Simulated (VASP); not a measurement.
# NiS (P6_3/mmc) in VASP: notebook, part 2 of 2

VASP 6.6.1. The steps go on from the part before.

**3. Single point, PBEsol, collinear spin, typed start (parallel moments scaled by 1.5, plain SCF)**

Contents of INCAR:

```
PREC = Accurate
ENCUT = 520
EDIFF = 1E-6
ISMEAR = -1
SIGMA = 0.05
LREAL = F
LASPH = T
NELM = 150
ALGO = Normal
ISIF = 2
LWAVE = F
LCHARG = T
ISPIN = 2
MAGMOM = 3 3 0 0
LORBIT = 11
LMAXMIX = 4
GGA = PS
LELF = T
LVHAR = T
NBANDS = 28
```

Contents of KPOINTS:

```
Automatic mesh
0
Gamma
  7 7 4
```

Contents of POSCAR:

```
NiS
1.0
    3.4250013000      0.0000000000      0.0000000000
   -1.7125006500      2.9661381300      0.0000000000
    0.0000000000      0.0000000000      5.3400000000
Ni S
2 2
Direct
    0.0000000000      0.0000000000      0.0000000000
    0.0000000000      0.0000000000      0.5000000000
    0.3333333300      0.6666666700      0.2500000000
    0.6666666700      0.3333333300      0.7500000000
```

Potentials or basis: VASP PAW PBE potentials, release 64 (Ni, S).

On the command line:

```sh
cat potpaw_PBE.64/Ni/POTCAR potpaw_PBE.64/S/POTCAR > POTCAR
mpirun -np 1 vasp_std > vasp.out
```

OUTCAR:

```text
PREC = Accurate
   ENCUT = 520
   EDIFF = 1E-6
   ISMEAR = -1
   LREAL = F
   LASPH = T
   NELM = 150
   ISIF = 2
   ISPIN = 2
   LORBIT = 11
   GGA = PS

 ion  position               nearest neighbor table
   1  0.000  0.000  0.000-   3 2.39   4 2.39   3 2.39   4 2.39   4 2.39   3 2.39   2 2.67   2 2.67

   2  0.000  0.000  0.500-   3 2.39   4 2.39   3 2.39   4 2.39   4 2.39   3 2.39   1 2.67   1 2.67

   3  0.333  0.667  0.250-   1 2.39   2 2.39   1 2.39   2 2.39   1 2.39   2 2.39
   4  0.667  0.333  0.750-   1 2.39   2 2.39   1 2.39   2 2.39   1 2.39   2 2.39

  LATTYP: Found a hexagonal cell.
 ALAT       =     3.4250013000
 C/A-ratio  =     1.5591234958
[... 1719 lines left out ...]
     3.425001300  0.000000000  0.000000000     0.291970692  0.168569358  0.000000000
    -1.712500650  2.966138130  0.000000000     0.000000000  0.337138716  0.000000000
     0.000000000  0.000000000  5.340000000     0.000000000  0.000000000  0.187265918

 POSITION                                       TOTAL-FORCE (eV/Angst)
 -----------------------------------------------------------------------------------
      0.00000      0.00000      0.00000         0.000000     -0.000000     -0.000000
      0.00000      0.00000      2.67000         0.000000     -0.000000     -0.000000
     -0.00000      1.97743      1.33500        -0.000000      0.000000      0.000000
      1.71250      0.98871      4.00500        -0.000000      0.000000      0.000000
 -----------------------------------------------------------------------------------
    total drift:                               -0.000000      0.000000      0.000000

  FREE ENERGIE OF THE ION-ELECTRON SYSTEM (eV)
  ---------------------------------------------------
  free  energy   TOTEN  =       -22.4479843531 eV

  energy  without entropy=      -22.4241861951  energy(sigma->0) =      -22.43608527

 total charge

# of ion       s       p       d       tot
------------------------------------------
    1        0.385   0.451   8.413   9.249
    2        0.385   0.451   8.413   9.249
    3        1.348   2.260   0.000   3.608
    4        1.348   2.260   0.000   3.608
--------------------------------------------------
tot          3.465   5.422  16.826  25.714

 magnetization (x)

# of ion       s       p       d       tot
------------------------------------------
    1       -0.000  -0.000   0.000   0.000
    2       -0.000  -0.000   0.000   0.000
    3        0.000   0.000   0.000   0.000
    4        0.000   0.000   0.000   0.000
--------------------------------------------------
tot          0.000   0.000   0.000   0.000
```

stdout:

```text
POSCAR found type information on POSCAR NiS
 POSCAR found :  2 types and       4 ions
 scaLAPACK will be used
 -----------------------------------------------------------------------------
|                                                                             |
|                                                                             |
|     You enforced a specific xc type in the INCAR file but a different       |
|     I HOPE YOU KNOW WHAT YOU ARE DOING!                                     |
|                                                                             |
 -----------------------------------------------------------------------------

 LDA part: xc-table for (Slater+PW92), standard interpolation
 POSCAR, INCAR and KPOINTS ok, starting setup
 FFT: planning ... GRIDC
 FFT: planning ... GRID_SOFT
 FFT: planning ... GRID
 WAVECAR not read
 entering main loop
```

Run time: 40 s. Hardware: 1 thread of Intel Xeon 6975P-C (Granite Rapids), shared host; peak memory 0.22 GiB.

Results:

```
Free energy                                           : -22.4480 eV
Pressure                                              : -8.4 GPa
Band gap on the k mesh                                : none (metal or under the smearing width)
Net moment                                            : 0.00 μB per cell
Valence electrons inside the program's atomic spheres : Ni 9.25; S 3.61
```

Levels at points of the mesh, in eV from the Fermi level:
Spin up:
```
           k point  band 12  band 13  band 14  band 15  band 16  band 17  band 18  band 19  band 20  band 21
(0.00, 0.00, 0.00)    -1.46    -1.40    -1.40    -0.84    -0.37     1.59     1.59     3.70     4.34     6.85
(0.00, 0.00, 0.50)    -1.97    -1.48    -1.48     0.63     0.63     0.63     0.63     5.34     5.34     7.53
```
Spin down:
```csv
k point,band 13,band 14,band 15,band 16,band 17,band 18,band 19,band 20
"(0.00, 0.00, 0.00)",-1.40,-1.40,-0.84,-0.37,1.59,1.59,3.70,4.34
"(0.00, 0.00, 0.50)",-1.48,-1.48,0.63,0.63,0.63,0.63,5.34,5.34
```

Caveat: the starting moments collapsed, and a magnetic state may lie lower; the PAW data sets were made with another functional, which shifts forces and pressure a little.

**4. Single point, PBEsol, collinear spin, typed start**

Contents of INCAR:

```
SYSTEM = NiS
ALGO     = Normal         ! electronic algorithm
EDIFF    = 1E-6           ! SCF threshold, eV
ENCUT    = 520            ! plane-wave cutoff, eV
GGA      = PS             ! functional
ISIF     = 2              ! what is computed and relaxed
ISMEAR   = -1             ! smearing method
ISPIN    = 2              ! spin polarisation
LASPH    = .True.         ! aspherical terms in the spheres
LCHARG   = .True.         ! write CHGCAR
LELF     = .True.         ! ELF
LMAXMIX  = 4              ! l up to which the mixer works
LORBIT   = 11             ! projections on sites
LREAL    = .False.        ! projectors in reciprocal space
LVHAR    = .True.       
LWAVE    = .False.        ! write WAVECAR
MAGMOM   = 2 -2 0 0       ! initial moments
NBANDS   = 28             ! bands
NELM     = 150            ! most SCF steps
PREC     = Accurate       ! precision mode
SIGMA    = 0.05           ! smearing width, eV
```

Contents of KPOINTS:

```
k-points
0
Gamma
  7 7 4
  0 0 0
```

POSCAR is that of step 3.

On the command line:

```sh
cat potpaw_PBE.64/Ni/POTCAR potpaw_PBE.64/S/POTCAR > POTCAR
mpirun -np 1 vasp_std > vasp.out
```

Wall time 57 s (1 thread of Intel Xeon 6975P-C (Granite Rapids), shared host); peak memory 0.22 GiB.

Results (log left out):

* Free energy: -22.4480 eV
* Pressure: -8.4 GPa
* Band gap on the k mesh: none (metal or under the smearing width)
* Net moment: 0.00 μB per cell
* Valence electrons inside the program's atomic spheres: Ni 9.25; S 3.61

Stress tensor (GPa, compression positive):
```
 -6.95   0.00   0.00
  0.00  -6.95   0.00
  0.00   0.00 -11.32
```

Levels at points of the mesh, in eV from the Fermi level:
Spin up:
```
           k point  band 14  band 15  band 16  band 17  band 18  band 19
(0.00, 0.00, 0.00)    -1.40    -0.84    -0.37     1.59     1.59     3.70
(0.00, 0.00, 0.50)    -1.48     0.63     0.63     0.63     0.63     5.34
```
Spin down:
```
           k point  band 13  band 14  band 15  band 16  band 17  band 18  band 19  band 20
(0.00, 0.00, 0.00)    -1.40    -1.40    -0.84    -0.37     1.59     1.59     3.70     4.34
(0.00, 0.00, 0.50)    -1.48    -1.48     0.63     0.63     0.63     0.63     5.34     5.34
```

Caveat: the starting moments collapsed, and a magnetic state may lie lower; the PAW data sets were made with another functional, which shifts forces and pressure a little.
